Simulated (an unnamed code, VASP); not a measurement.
# Ba2HN in two plane-wave programs, part 2 of 2

One calculation is typed for both programs; each brings its own data sets and cutoff. How far apart do they land?

VASP 6.6.1 and the unnamed code.

So far. Step 2 (unnamed code: single point, PBE): The run ends at a pressure of 0.19 GPa, with forces up to 0.069 eV/Å.

## (6) the unnamed code: dielectric response, PBE

Level of this step: the unnamed code beside VASP: Kohn-Sham DFT, plane waves, PBE (unnamed code).

The same cell, functional and mesh now go to the unnamed code, which takes its cutoff from its data sets.

File input.yaml:

```yaml
crystal:
  lattice:
    - [2.013, 1.1622060919, 6.831]
    - [-2.013, 1.1622060919, 6.831]
    - [0.0, -2.3244121838, 6.831]
  atoms:
    - { symbol: Ba, position: [0.75996, 0.75996, 0.75996] }
    - { symbol: Ba, position: [0.24004, 0.24004, 0.24004] }
    - { symbol: "N", position: [0.5, 0.5, 0.5] }
    - { symbol: H, position: [0.0, 0.0, 0.0] }
hamiltonian:
  xc: pbe
  pseudopotentials: { kind: paw }
kpoints:
  mp_grid: { grid: [9, 9, 9] }
scf:
  occupations: { method: fixed }
dielectric:
  method: response
```

Run with:

```bash
$ dft run input.yaml --threads 2 --pin off --max-ram 4608MiB --backend cpu --events-out ev --progress --plain --runs-dir out
```

Numbers of over 12 decimals in the logs are rounded to 6 here.

The log of the run:

```text
[...]
Crystal: 4 atoms, lattice volume = 95.888 Å³
Basis set: ecut = 420 eV, 1895 PW (Γ), exchange–correlation on 100×100×100 points (8 copies of the dense FFT grid, shifted against one another)
Bands: 17, of which v1, the nominal top of the filled ones, is band 13 counted from 1 (12 counted from 0)
Symmetry: 12 space group operations
k-points: 205 of 729 (irreducible under 2 space group operations, time reversal used)
[...]
0.00000    2.74818    0.00000
[...]
site 2:
[...]
-0.00000   -0.00000   -2.52310
    site 3:
        -1.33586   -0.00000   -0.00000
        -0.00000   -1.33586   -0.00000
         0.00000   -0.00000   -1.60764
  Z* charge neutrality: 2.999e-3 e pre-enforcement
  solved inside a basis spanned on kpoints, on 10×10×10 k-points, its susceptibility summed on 14×14×14: ε∞ is read to err by 2.1e-2, Z* by 1.5e-2 e (field_mesh: kpoints solves on kpoints); Z* is corrected for what the basis lacks
[key lines of the parts left out:]
SCF converged after 9 iterations
Free energy (F): -12300.989804 eV
Fermi energy:    7.763617 eV
```

It took 4.7 min on 2 threads of Arm Neoverse N1, shared host; peak memory 1.8 GiB.

## (7) Differences

What differs besides the data sets and the points named for the pairs above, as far as they apply: VASP's response is taken on the typed mesh, the unnamed code refines its own for the field response alone. Total energies have different zeros and are not compared.

The two programs side by side:

```
                                     quantity  unnamed  VASP  difference
                                        ε∞ xx    6.96   6.95     +0.04 %
                                        ε∞ yy    6.96   6.95     +0.04 %
                                        ε∞ zz    6.28   6.28     -0.02 %
Born charge of Ba1 (mean of the diagonal) (e)    2.52   2.52        0.00
 Born charge of N3 (mean of the diagonal) (e)   -3.61  -3.61        0.00
 Born charge of H4 (mean of the diagonal) (e)   -1.43  -1.43        0.00
```

## (8) the unnamed code: single point, PBE, spin-orbit coupling

A single point gives forces, pressure and levels at one fixed geometry, so differences don't come from the geometry; what else differs is listed under the comparison.

Changes to input.yaml since step 6:

```diff
@@ -12,8 +12,14 @@
   xc: pbe
-  pseudopotentials: { kind: paw }
+  pseudopotentials: { kind: paw_fr }
+magnetization:
+  noncollinear: true
+  spin_orbit: true
 kpoints:
-  mp_grid: { grid: [9, 9, 9] }
+  mp_grid: { grid: [7, 7, 7] }
 scf:
-  occupations: { method: fixed }
-dielectric:
-  method: response
+  occupations: { method: gaussian, width: 0.05 }
+  n_extra_bands: 10
+output:
+  forces: true
+  stress: true
+  eigenvalues: true
```

The log of the run:

```text
[...]
non-collinear run that drives no moment, with spin-orbit: no starting moment large enough to seed its density (crystal.atoms[].spin), no starting occupations that ask for one, no magnetisation constraint and no magnetic field, so the semilocal B_xc is pinned to zero
Crystal: 4 atoms, lattice volume = 95.888 Å³
[...]
k-point 1: bands = [... 22 lower, 7.2150, 7.2150, 7.3307, 7.3307, 10.3765, 10.3765, 10.9048, 10.9048, ... 6 higher]
  k-point 2: bands = [... 22 lower, 7.3446, 7.3446, 7.4059, 7.4059, 9.7343, 9.7343, 10.4497, 10.4497, ... 6 higher]
  k-point 43: bands = [... 22 lower, 7.1034, 7.1034, 7.2254, 7.2254, 9.9229, 9.9229, 10.1869, 10.1869, ... 6 higher]
[key lines of the parts left out:]
SCF converged after 8 iterations
Magnetization: |M| = 0.0000 μB,  M = (+0.0000, +0.0000, +0.0000) μB
Free energy (F): -12310.513698 eV
Fermi energy:    8.351498 eV
P = ⅓ Tr σ = 0.1656 GPa (1.656 kbar)
```

The job ended after 23 s (2 threads; peak memory 0.61 GiB; 45 s of CPU time).

The run ends at a pressure of 0.17 GPa, with forces up to 0.070 eV/Å.

## (9) VASP: single point, PBE, spin-orbit coupling

The same cell, functional, mesh and smearing now go to VASP, with its own data sets and cutoff.

File INCAR:

```
SYSTEM = Ba2HN
PREC = Accurate
ENCUT = 520
EDIFF = 1E-07
NELM = 100
ISMEAR = 0
SIGMA = 0.05
LREAL = .FALSE.
ALGO = Normal
GGA = PE
LNONCOLLINEAR = .TRUE.
MAGMOM = 0 0 0 0 0 0 0 0 0 0 0 0
NBANDS = 112
GGA_COMPAT = .FALSE.
LASPH = .TRUE.
LSORBIT = .TRUE.
LWAVE = .FALSE.
LCHARG = .FALSE.
KPAR = 4
LOPTICS = .TRUE.
NEDOS = 2000
CSHIFT = 0.1
```

File POSCAR:

```
Ba2HN
1.0
    2.0130000000      1.1622060919      6.8310000000
   -2.0130000000      1.1622060919      6.8310000000
    0.0000000000     -2.3244121838      6.8310000000
Ba N H
2 1 1
Direct
    0.7599600000      0.7599600000      0.7599600000
    0.2400400000      0.2400400000      0.2400400000
    0.5000000000      0.5000000000      0.5000000000
    0.0000000000      0.0000000000      0.0000000000
```

File KPOINTS:

```
Automatic mesh
0
Gamma
7 7 7
0 0 0
```

Potentials, in the order of the species: Ba_sv_GW, N and H (PBE family, release 64).

Run with:

```bash
$ mpirun -np 4 vasp_ncl
```

The log of the run:

```text
[... set-up lines as in an earlier step ...]
 entering main loop
       N       E                     dE             d eps       ncg     rms          rms(c)
DAV:   1     0.262106674459E+03    0.26211E+03   -0.75813E+03  9856   0.424E+02
DAV:   2     0.130637736979E+02   -0.24904E+03   -0.21370E+03 10160   0.155E+02
DAV:   3    -0.246857149525E+02   -0.37749E+02   -0.35707E+02 10968   0.631E+01
DAV:   4    -0.270830009547E+02   -0.23973E+01   -0.23661E+01 15744   0.196E+01
[...]
DAV:  15    -0.207474581385E+02   -0.63766E-05   -0.15512E-05 12096   0.139E-02    0.146E-02
DAV:  16    -0.207474575465E+02    0.59208E-06   -0.79218E-07 14160   0.315E-03    0.737E-03
DAV:  17    -0.207474575170E+02    0.29507E-07   -0.89656E-07 12152   0.243E-03
   1 F= -.20747458E+02 E0= -.20747458E+02  d E =-.161031E-10  mag=    -0.0000     0.0000     0.0000
 optical routines
 imaginary and real dielectric function
 recalculating local potential from charge density
 direction            1
 direction            2
 direction            3
```

From OUTCAR (step 9):

```text
  Total       -0.0035278     -0.0035278      0.1961290      0.0000000     -0.0000000      0.0000000
  in kB       -0.0589456     -0.0589456      3.2771025      0.0000000     -0.0000000      0.0000000
  external PRESSURE =       1.0530704 kB  Pullay stress =       0.0000000 kB

 POSITION                                       TOTAL-FORCE (eV/Angst)
 -----------------------------------------------------------------------------------
      0.00000      0.00000     15.57386        -0.000000     -0.000000      0.066784
      0.00000      0.00000      4.91914        -0.000000      0.000000     -0.066784
      0.00000      0.00000     10.24650         0.000000     -0.000000      0.000000
      0.00000      0.00000      0.00000        -0.000000     -0.000000      0.000000
 -----------------------------------------------------------------------------------
    total drift:                                0.000000      0.000000     -0.000000

  FREE ENERGIE OF THE ION-ELECTRON SYSTEM (eV)
  ---------------------------------------------------
  free  energy   TOTEN  =       -20.7474575170 eV

  energy  without entropy=      -20.7474575169  energy(sigma->0) =      -20.74745752

[... 1 part as in an earlier step ...]

[... 2 further parts left out ...]
[key lines of the parts left out:]
E-fermi :   4.4476
```

## (10) Comparison

What differs besides the data sets and the points named for the pairs above, as far as they apply: spin-orbit coupling enters by fully relativistic files in the unnamed code and inside the spheres in VASP. Total energies have different zeros and are not compared.

Both answers:

```
              quantity  unnamed  VASP  difference
gap on the k mesh (eV)   1.197  1.193      +0.004
```

Forces (eV/Å; atoms numbered as in POSCAR):

```
atom       unnamed x, y, z          VASP x, y, z
 Ba1   0.000, 0.000, 0.070   0.000, 0.000, 0.067
 Ba2  0.000, 0.000, -0.070  0.000, 0.000, -0.067
  N3   0.000, 0.000, 0.000   0.000, 0.000, 0.000
  H4   0.000, 0.000, 0.000   0.000, 0.000, 0.000
```

The forces differ by 1.4 meV/Å r.m.s., which is 5.2 % of the r.m.s. force of 0.03 eV/Å (both taken over all components).

## (11) Outcome

| Quantity | Value |
| --- | --- |
| difference in gap on the k mesh (single point, PBE) | 0.0011 eV |
| difference in ε∞ xx (dielectric response, PBE) | 0.039 % |
| difference in gap on the k mesh (single point, PBE, spin-orbit coupling) | 0.0043 eV |

**Reading.** The difference in gap on the k mesh is 0.0043 eV (single point, PBE, spin-orbit coupling), within the 0.08 eV picked in this series as the mark of a large difference. 2 further runs on this material are not shown. Differences of this kind measure data sets and numerical settings, not the functional's error against experiment.

[Lines on the potential files, build, host, timing and source positions are cut from VASP's logs without a mark.]

[Logs are printed without paths, hosts, clocks, repeated set-up lines and the standing remarks that a program may print on its own settings, such as how far it seeks lower states.]

[Hosts, paths, dates, database ids (printed as entryN), source tags and the programs' standing remarks are cut or masked in the printed files.]
